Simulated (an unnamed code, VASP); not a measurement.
# AlP: VASP beside the unnamed code, part 2 of 2

Wanted: the spread between two codes on one cell, functional and k mesh. The cell is taken from a series of runs on this material, whose earlier steps may have relaxed, scaled, displaced or heated it; both programs get it as it stands.

VASP 6.6.1 and the unnamed code.

So far: Set-up; VASP: zone-centre phonons, PBE, pair 1.

## (3) the unnamed code: zone-centre phonons, PBE, pair 1

Level of this step: the unnamed code beside VASP: Kohn-Sham DFT, plane waves, PBE (unnamed code).

The unnamed code runs on its PAW soft_1 files.

The same cell, functional and mesh now go to the unnamed code, which takes its cutoff from its data sets.

input.yaml

```yaml
crystal:
  lattice:
    - [0.0, 2.7277463738, 2.8361858936]
    - [2.7277463738, 0.0, 2.8361858936]
    - [2.7277463738, 2.7277463738, 0.0]
  atoms:
    - { symbol: Al, position: [0.0, 0.0, 0.0] }
    - { symbol: P, position: [0.75, 0.75, 0.75] }
kpoints:
  mp_grid: { grid: [12, 12, 12] }
hamiltonian:
  xc: pbe
  pseudopotentials: { kind: paw, paw: { folder: soft_1 } }
scf:
  occupations: { method: fixed }
output:
  eigenvalues: true
phonons:
  method: dfpt
  dielectric: true
  rigid_motions: translations
```

Launch:

```
$ dft run input.yaml --threads 4 --pin off --max-ram 10240MiB --backend cpu --events-out ev --progress --plain --runs-dir out
```

Numbers of over 12 decimals in the logs are rounded to 6 here.

The log of the run:

```text
Engine: dft, aarch64-unknown-linux-gnu
Pseudopotentials: kind: paw
Pseudopotential: Al, paw, valence charge 3, recommended cutoff 420 eV (normal), soft_1/Al.paw
Pseudopotential: P, paw, valence charge 5, recommended cutoff 420 eV (normal), soft_1/P.paw
Functional definition: PBE
  parameter kappa = 0.804
  parameter beta = 0.066725
  exchange = pbe_x(kappa = kappa, mu = beta*pi^2/3)
  correlation = pbe_c(beta = beta)
Crystal: 2 atoms, lattice volume = 42.206 Å³
Basis set: ecut = 420 eV, 853 PW (Γ), exchange–correlation on 54×54×54 points (8 copies of the dense FFT grid, shifted against one another)
Bands: 8, of which v1, the nominal top of the filled ones, is band 4 counted from 1 (3 counted from 0)
Symmetry: 8 space group operations
k-points: 868 of 1728 (irreducible under 1 space group operation, time reversal used)
Non-local potential: Al, projectors of the file, l = 0: 2, l = 1: 2, l = 2: 1
Non-local potential: P, projectors of the file, l = 0: 2, l = 1: 2, l = 2: 1
PAW form: soft (Blöchl's): semilocal exchange-correlation on the pseudo side does not see the compensation charge
PAW one-centre angular grid: Al, 110 points (default); XC on 64 Gauss nodes
PAW one-centre angular grid: P, 110 points (default); XC on 64 Gauss nodes
Initial density: superposition of atomic densities (chi_scale 0.1, normalization cell, long waves kept (reshape's long-wave potential 0.00 eV rms))
Initial wavefunctions: pseudopotential atomic-orbital guess
Functional: x = pbe(κ = 0.804, μ = 0.219515), c = pbe(β = 0.066725)
SCF iter   1: F=—  HF=-1294.695997 eV  |F-HF|=—  |Δ(HF+E_count)|=         —  Δρ=4.30e-2  dr2=1.03e0  ethr=3.10e-3  ⟨swp⟩=5.3  Hψ=51278  notcnv=0  defer=1700
preconditioner: auto → none  [insulator: Δε(μ)=2.081 eV  Ē_g=10.035 eV  n_scr=8 (ndim 8)  ℏωp=16.2 eV  f_vac=0.000  ε∞_Penn≈3.6]
SCF iter   2: F=—  HF=-1294.450001 eV  |F-HF|=—  |Δ(HF+E_count)|=   2.46e-1  Δρ=1.84e-2  dr2=1.02e-1  ethr=3.10e-3  ⟨swp⟩=3.3  Hψ=19723  notcnv=0  defer=1665
SCF iter   3: F=—  HF=-1294.436726 eV  |F-HF|=—  |Δ(HF+E_count)|=   1.33e-2  Δρ=6.41e-3  dr2=1.42e-2  ethr=1.27e-3  ⟨swp⟩=1.9  Hψ=8144  notcnv=0  defer=1702
SCF iter   4: F=—  HF=-1294.435509 eV  |F-HF|=—  |Δ(HF+E_count)|=   1.22e-3  Δρ=4.71e-4  dr2=8.17e-5  ethr=1.77e-4  ⟨swp⟩=3.0  Hψ=10802  notcnv=0  defer=1734
SCF iter   5: F=—  HF=-1294.435554 eV  |F-HF|=—  |Δ(HF+E_count)|=   4.44e-5  Δρ=6.43e-5  dr2=1.28e-6  ethr=1.02e-6  ⟨swp⟩=2.1  Hψ=11921  notcnv=0  defer=1680
SCF iter   6: F=—  HF=-1294.435555 eV  |F-HF|=—  |Δ(HF+E_count)|=   1.06e-6  Δρ=1.34e-5  dr2=5.31e-8  ethr=1.60e-8  ⟨swp⟩=2.3  Hψ=10283  notcnv=0  defer=653
SCF iter   7: F=—  HF=-1294.435555 eV  |F-HF|=—  |Δ(HF+E_count)|=   1.97e-8  Δρ=8.48e-7  dr2=4.34e-10  ethr=6.64e-10  ⟨swp⟩=2.4  Hψ=10160  notcnv=0  defer=656
SCF iter   8: F=-1294.435555 eV  HF=-1294.435555 eV  |F-HF|=6.82e-13  |Δ(HF+E_count)|=  1.07e-10  Δρ=1.55e-7  dr2=6.42e-12  ethr=1.25e-12  ⟨swp⟩=10.2  Hψ=58397  notcnv=0
SCF 1 converged in 8 iterations: F = -1294.435555 eV  dr2 = 6.42e-12
  greatest PAW one-centre occupation: 0.773 electrons in one spin orbital (limit 2), on the P atom at site 1 (counted from 0), in its partial waves of l = 0
NSCF: frozen V_eff on 3 k-points
DFPT response loops at Γ: preconditioner auto → none (the input reference at scf.mixing.eps_inf says where Resta's filter doesn't serve); β = 0.50; Broyden in place of MSR1
── the response to a field inside a basis, on 12×12×12 k-points: an SCF that follows is theirs, and a resumed run solves both again ──
Bands: 5, of which v1, the nominal top of the filled ones, is band 4 counted from 1 (3 counted from 0)
k-points: 468 of 1728 (irreducible under 2 space group operations, time reversal used)
Initial density: handed on by an earlier stage of this run
Initial wavefunctions: pseudopotential atomic-orbital guess (no wavefunctions were taken with the density)
Eigensolver: Dense (468 Hₖ)
SCF iter   1: F=—  HF=-1294.435110 eV  |F-HF|=—  |Δ(HF+E_count)|=         —  Δρ=2.10e-5  dr2=3.41e-8  ethr=1.00e-1
preconditioner: auto → none  [insulator: Δε(μ)=1.609 eV  Ē_g=7.682 eV  n_scr=8 (ndim 8)  ℏωp=16.2 eV  f_vac=0.000  ε∞_Penn≈5.4]
SCF iter   2: F=-1294.435110 eV  HF=-1294.435110 eV  |F-HF|=9.79e-8  |Δ(HF+E_count)|=   2.84e-7  Δρ=1.07e-5  dr2=8.91e-9  ethr=4.26e-10
SCF 1 converged in 2 iterations: F = -1294.435110 eV  dr2 = 8.91e-9
DFPT response loops at Γ: mixed as the last ones told, above
SCF converged after 8 iterations
Free energy (F): -1294.435555 eV
Harris-Foulkes:  -1294.435555 eV  (|F-HF|=6.82e-13)
Internal energy: -1294.435555 eV  (E = F + TS)
E sigma→0 (E₀):  -1294.435555 eV
Fermi energy:    4.755253 eV
--- Per-component energies (eV) ---
  E_band       = 2.696446
  E_kinetic    = 91.047089
  E_local      = -80.988044  (includes V_loc(G=0)·N_el)
  E_nonlocal   = 42.327521
  E_hartree    = 25.724000
  E_xc         = -110.452555
  E_vxc        = -89.949155  (∫ρ·V_xc dr)
  E_paw        = -1027.633283  (= ΣΔE_a)
  E_vpaw       = -11.188961  (= ΣTr[D̂ρ^β])
  E_aug_tail   = -0.000002  (compensation charges beyond the density's cutoff)
  E_ewald      = -234.460281
  E_smearing   = -0.000000  (= −TS)
  E_closure    = 0.000000  (closes the sum)
  Σ components = -1294.435555   (vs F -1294.435555, Δ=0.00e0)
--- Band table (eV; the first three rows and the last of 868) ---
  k-point 0: bands = ["-6.6030", "4.5605", "4.7553", "4.7553", "7.6739", "9.1914", "9.1914", "9.2418"]
  k-point 1: bands = ["-6.5290", "4.0485", "4.5617", "4.6960", "8.0509", "9.2713", "9.3262", "9.4061"]
  k-point 2: bands = ["-6.3128", "2.8451", "4.3653", "4.5500", "8.1271", "9.5995", "9.6350", "10.1708"]
  k-point 867: bands = ["-5.0130", "-0.6725", "3.7929", "4.1078", "7.3276", "9.3808", "9.6606", "12.8701"]
--- Phonons (Γ-DFPT): 4 representative perturbations + reference, on 868 of 1728 k-points (Σ response iterations 12) ---
  k mesh reduced under 1 symmetry operation, with k and −k counted as one. Each operation leaves every solved perturbation unchanged. A smaller set is not considered because the run solves the response to a homogeneous field
  ASR residual: 5.283e-5 → 0.000e0 eV/Å²; symmetrization residual: 1.394e-6 eV/Å²
  ASR residual per site (eV/Å²): 1.44e-5 5.28e-5
  Γ frequencies (cm⁻¹): 0.00 0.00 0.00 418.62 418.62 422.82
  ε∞ (high-frequency dielectric tensor):
        8.095006     0.000000    -0.000000
        0.000000     8.095006     0.000000
       -0.000000     0.000000     8.316184
  ε⁰ (static dielectric tensor: ions relaxed, cell fixed):
       10.340161     0.000000    -0.000000
        0.000000    10.340161     0.000000
       -0.000000     0.000000    10.830776
  ε⁰ − ε∞ (ionic part):
        2.245155     0.000000     0.000000
        0.000000     2.245155     0.000000
        0.000000     0.000000     2.514592
  softest optical mode at Γ: 418.62 cm⁻¹; the repairs (sum rule, projections) moved no ω² at Γ by more than (0.74 cm⁻¹)²
  Born effective charges Z* (e; rows j = field, columns β = displacement):
    site 0:
         2.20599    0.00000    0.00000
         0.00000    2.20599    0.00000
         0.00000    0.00000    2.35803
    site 1:
        -2.20599    0.00000   -0.00000
         0.00000   -2.20599   -0.00000
         0.00000   -0.00000   -2.35803
  Z* charge neutrality: 8.271e-4 e pre-enforcement
  solved inside a basis spanned on kpoints, on 12×12×12 k-points, its susceptibility summed on 16×16×16: ε∞ is read to err by 2.2e-2, Z* by 8.4e-3 e (field_mesh: kpoints solves on kpoints); Z* is corrected for what the basis lacks
  optical modes at Γ without the LO–TO term, one row a degenerate level:
      ω (cm⁻¹)  modes    IR ((D/Å)²/amu)
        418.62      2            15.5715
        422.82      1             8.8960
  optical modes at Γ + LO–TO along q̂ = [1.0000, 0.0000, 0.0000]:
      ω (cm⁻¹)  modes    IR ((D/Å)²/amu)
        418.62      1             7.7858
        422.82      1             8.8960
        473.12      1             7.7858
  optical modes at Γ + LO–TO along q̂ = [0.0000, 1.0000, 0.0000]:
      ω (cm⁻¹)  modes    IR ((D/Å)²/amu)
        418.62      1             7.7858
        422.82      1             8.8960
        473.12      1             7.7858
  optical modes at Γ + LO–TO along q̂ = [0.0000, 0.0000, 1.0000]:
      ω (cm⁻¹)  modes    IR ((D/Å)²/amu)
        418.62      2            15.5715
        482.53      1             8.8960
```

Elapsed: 46 s, on 4 threads of Arm Neoverse V2, shared host; peak memory 1.2 GiB.

In the SCF lines HF is the Harris–Foulkes energy and dr2 the Hartree energy of the density residual, in eV; the loop may stop once dr2 is under the threshold and the program's other checks hold. Hψ counts applications of the Hamiltonian.

## (4) Comparison

Known differences besides the potentials themselves: fixed occupations in the unnamed code, narrow Gaussian smearing in VASP; VASP's response is taken on the typed mesh, the unnamed code refines its own for the field response alone; the cutoff is 420 eV in the unnamed code and 500 eV in VASP. Total energies have different zeros and are not compared.

Compared:

| quantity | unnamed code | VASP | difference |
| --- | --- | --- | --- |
| ε∞ xx | 8.10 | 8.13 | -0.46 % |
| ε∞ yy | 8.10 | 8.13 | -0.46 % |
| ε∞ zz | 8.32 | 8.35 | -0.41 % |
| Born charge of Al1 (mean of the diagonal) (e) | 2.26 | 2.26 | 0.00 |
| Born charge of P2 (mean of the diagonal) (e) | -2.26 | -2.26 | 0.00 |
| optical mode 1 to 2 (cm⁻¹) | 418.6 | 418.1 | +0.12 % |
| optical mode 3 (cm⁻¹) | 422.8 | 422.2 | +0.14 % |

Modes are paired by rising frequency, not by their patterns, so a pair may set unlike modes beside each other; they are those without the splitting of longitudinal modes.

## (5) VASP: zone-centre phonons, PBE, pair 2

Second derivatives magnify differences that forces hide, and they need a tight electronic threshold. The cell compared in this pair holds 42.36 Å³, against 42.21 Å³ for the pair before.

INCAR

```
SYSTEM = AlP
PREC = Accurate
ENCUT = 500
EDIFF = 1E-08
NELM = 120
ISMEAR = 0
SIGMA = 0.01
LREAL = .FALSE.
ALGO = Normal
GGA = PE
NBANDS = 10
LORBIT = 11
LWAVE = .FALSE.
LCHARG = .FALSE.
ISIF = 2
IBRION = 8
LEPSILON = .TRUE.
LASPH = .TRUE.
GGA_COMPAT = .FALSE.
EFERMI = MIDGAP
KPAR = 2
```

POSCAR

```
AlP
1.0
    0.0000000000      2.7196508148      2.8637216790
    2.7196508148      0.0000000000      2.8637216790
    2.7196508148      2.7196508148      0.0000000000
Al P
1 1
Direct
    0.0000000000      0.0000000000      0.0000000000
    0.7500000000      0.7500000000      0.7500000000
```

KPOINTS

```
Automatic mesh
0
Gamma
12 12 12
0 0 0
```

Potentials, in the order of the species: Al and P (PBE family, release 64).

Launch:

```
$ mpirun -np 2 vasp_std
```

The log of the run:

```text
[... set-up lines as in an earlier step ...]
 entering main loop
       N       E                     dE             d eps       ncg     rms          rms(c)
DAV:   1     0.112877610249E+02    0.11288E+02   -0.30504E+03  3300   0.588E+02
DAV:   2    -0.987357720392E+01   -0.21161E+02   -0.20221E+02  4318   0.889E+01
DAV:   3    -0.106897852449E+02   -0.81621E+00   -0.81497E+00  4076   0.179E+01
DAV:   4    -0.106969399492E+02   -0.71547E-02   -0.71540E-02  4032   0.198E+00
[...]
DAV:  14    -0.103589361572E+02    0.36297E-07   -0.19462E-08  3946   0.822E-04    0.119E-03
DAV:  15    -0.103589361343E+02    0.22923E-07   -0.40376E-09  1972   0.333E-04    0.330E-04
DAV:  16    -0.103589361297E+02    0.46122E-08   -0.74276E-10  1740   0.156E-04
   1 F= -.10358936E+02 E0= -.10358936E+02  d E =0.000000E+00
 Linear response reoptimize wavefunctions to high precision
DAV:   1    -0.103589361301E+02   -0.37323E-09   -0.10344E-10  2144   0.640E-05
DAV:   2    -0.103589361301E+02   -0.46043E-11   -0.13441E-11  1712   0.268E-05
 Linear response G [H, r] |phi>, progress :
  Direction:   1
[...]
RMM:  12    -0.493193527852E-01    0.13658E-08    0.13696E-08 15998   0.228E-06    0.561E-07
 first order change of Fermi-energy   0.55295E-04
 force on displaced ion       2 direction 1 :  -9.142   0.000   0.000
 Born effective charge ion    2 direction 1 :  -2.197   0.000   0.000
 Linear response progress:
  Degree of freedom:   4/  4
       N       E                     dE             d eps       ncg     rms          rms(c)
RMM:   1    -0.500046102771E-01   -0.50005E-01    0.48173E-02 13036   0.147E+00
RMM:   2    -0.490064454123E-01    0.99816E-03   -0.11419E-03  8711   0.223E-01    0.115E-01
RMM:   3    -0.493257391676E-01   -0.31929E-03   -0.15023E-04  8929   0.612E-02    0.615E-02
RMM:   4    -0.498583643896E-01   -0.53263E-03   -0.10379E-04  8936   0.474E-02    0.147E-02
[...]
RMM:  10    -0.498746591783E-01   -0.14590E-06   -0.21728E-09  9945   0.193E-05    0.888E-06
RMM:  11    -0.498746783997E-01   -0.19221E-07    0.29073E-09  9570   0.900E-06    0.177E-06
RMM:  12    -0.498746765079E-01    0.18918E-08    0.25434E-09  9475   0.236E-06    0.173E-06
 first order change of Fermi-energy   0.13277E+01
 force on displaced ion       2 direction 3 :  -0.000  -0.000  -9.366
 Born effective charge ion    2 direction 3 :   0.000   0.000  -2.399
 Born effective charges drift removed
 Linear response finished
```

OUTCAR, selected parts (step 5):

```text
  Total       -0.0185522     -0.0185522     -1.0004692      0.0000000      0.0000000      0.0000000
  in kB       -0.7016469     -0.7016469    -37.8379141      0.0000000      0.0000000      0.0000000
  external PRESSURE =     -13.0804027 kB  Pullay stress =       0.0000000 kB

 POSITION                                       TOTAL-FORCE (eV/Angst)
 -----------------------------------------------------------------------------------
      0.00000      0.00000      0.00000         0.000000      0.000000      0.000000
      4.07948      4.07948      4.29558        -0.000000     -0.000000     -0.000000
 -----------------------------------------------------------------------------------
    total drift:                                0.000001      0.000001     -0.000000

 MACROSCOPIC STATIC DIELECTRIC TENSOR (including local field effects in DFT)
 ------------------------------------------------------
           8.137018     0.000000     0.000000
          -0.000000     8.137018     0.000000
           0.000000     0.000000     8.432005
 ------------------------------------------------------

 MACROSCOPIC STATIC DIELECTRIC TENSOR IONIC CONTRIBUTION
 ------------------------------------------------------
           2.254002     0.000000     0.000000
           0.000000     2.254002     0.000000
           0.000000     0.000000     2.623107
 ------------------------------------------------------

[... 1 part as in an earlier step ...]

[... 1 further part left out ...]
```

## (6) the unnamed code: zone-centre phonons, PBE, pair 2

The same cell, functional and mesh now go to the unnamed code, which takes its cutoff from its data sets.

The cell is taken from a series of runs on this material, whose earlier steps may have relaxed, scaled, displaced or heated it; both programs get it as it stands.

input.yaml, the sections that differ from step 3:

```yaml
crystal:
  lattice:
    - [0.0, 2.7196508148, 2.863721679]
    - [2.7196508148, 0.0, 2.863721679]
    - [2.7196508148, 2.7196508148, 0.0]
  atoms:
    - { symbol: Al, position: [0.0, 0.0, 0.0] }
    - { symbol: P, position: [0.75, 0.75, 0.75] }
# kpoints, hamiltonian, scf, output, phonons: as in step 3
```

Launch:

```
$ dft run input.yaml --threads 4 --pin off --max-ram 10240MiB --backend cpu --events-out ev --progress --plain --runs-dir out
```

The log of the run:

```text
[...]
Crystal: 2 atoms, lattice volume = 42.363 Å³
Basis set: ecut = 420 eV, 837 PW (Γ), exchange–correlation on 54×54×54 points (8 copies of the dense FFT grid, shifted against one another)
Bands: 8, of which v1, the nominal top of the filled ones, is band 4 counted from 1 (3 counted from 0)
Symmetry: 8 space group operations
k-points: 868 of 1728 (irreducible under 1 space group operation, time reversal used)
[...]
optical modes at Γ + LO–TO along q̂ = [1.0000, 0.0000, 0.0000]:
      ω (cm⁻¹)  modes    IR ((D/Å)²/amu)
[...]
optical modes at Γ + LO–TO along q̂ = [0.0000, 1.0000, 0.0000]:
      ω (cm⁻¹)  modes    IR ((D/Å)²/amu)
[...]
420.86      1             9.1990
        469.79      1             7.7074
  optical modes at Γ + LO–TO along q̂ = [0.0000, 0.0000, 1.0000]:
      ω (cm⁻¹)  modes    IR ((D/Å)²/amu)
        415.68      2            15.4148
        481.95      1             9.1990
[key lines of the parts left out:]
SCF converged after 8 iterations
Free energy (F): -1294.427364 eV
Fermi energy:    4.746069 eV
```

Run time: 46 s. Hardware: 4 threads of Arm Neoverse V2, shared host; peak memory 1.2 GiB.

## (7) Differences

The two programs side by side:

| quantity | unnamed code | VASP | difference |
| --- | --- | --- | --- |
| ε∞ xx | 8.10 | 8.14 | -0.47 % |
| ε∞ yy | 8.10 | 8.14 | -0.47 % |
| ε∞ zz | 8.40 | 8.43 | -0.41 % |
| Born charge of Al1 (mean of the diagonal) (e) | 2.26 | 2.26 | 0.00 |
| Born charge of P2 (mean of the diagonal) (e) | -2.26 | -2.26 | 0.00 |
| optical mode 1 to 2 (cm⁻¹) | 415.7 | 415.2 | +0.12 % |
| optical mode 3 (cm⁻¹) | 420.9 | 420.3 | +0.14 % |

Modes are paired by rising frequency, not by their patterns, so a pair may set unlike modes beside each other; they are those without the splitting of longitudinal modes.

## (8) Summary of results

```json
{
  "r.m.s. difference of the optical zone-centre modes, each program's sorted by frequency (zone-centre phonons, PBE, pair 1)": "0.52 cm⁻¹",
  "r.m.s. difference of the optical zone-centre modes, each program's sorted by frequency (zone-centre phonons, PBE, pair 2)": "0.52 cm⁻¹"
}
```

**Reading.** The r.m.s. difference of the optical zone-centre modes, each program's sorted by frequency is 0.52 cm⁻¹ (zone-centre phonons, PBE, pair 1). How closely two codes agree says nothing of how well the functional describes the real material.

[Lines on the potential files, build, host, timing and source positions are cut from VASP's logs without a mark.]

[Logs are printed without paths, hosts, clocks, repeated set-up lines and the standing remarks that a program may print on its own settings, such as how far it seeks lower states.]

[Hosts, paths, dates, database ids (printed as entryN), source tags and the programs' standing remarks are cut or masked in the printed files.]

[VASP runs that did not converge can be left out without a line of their own.]
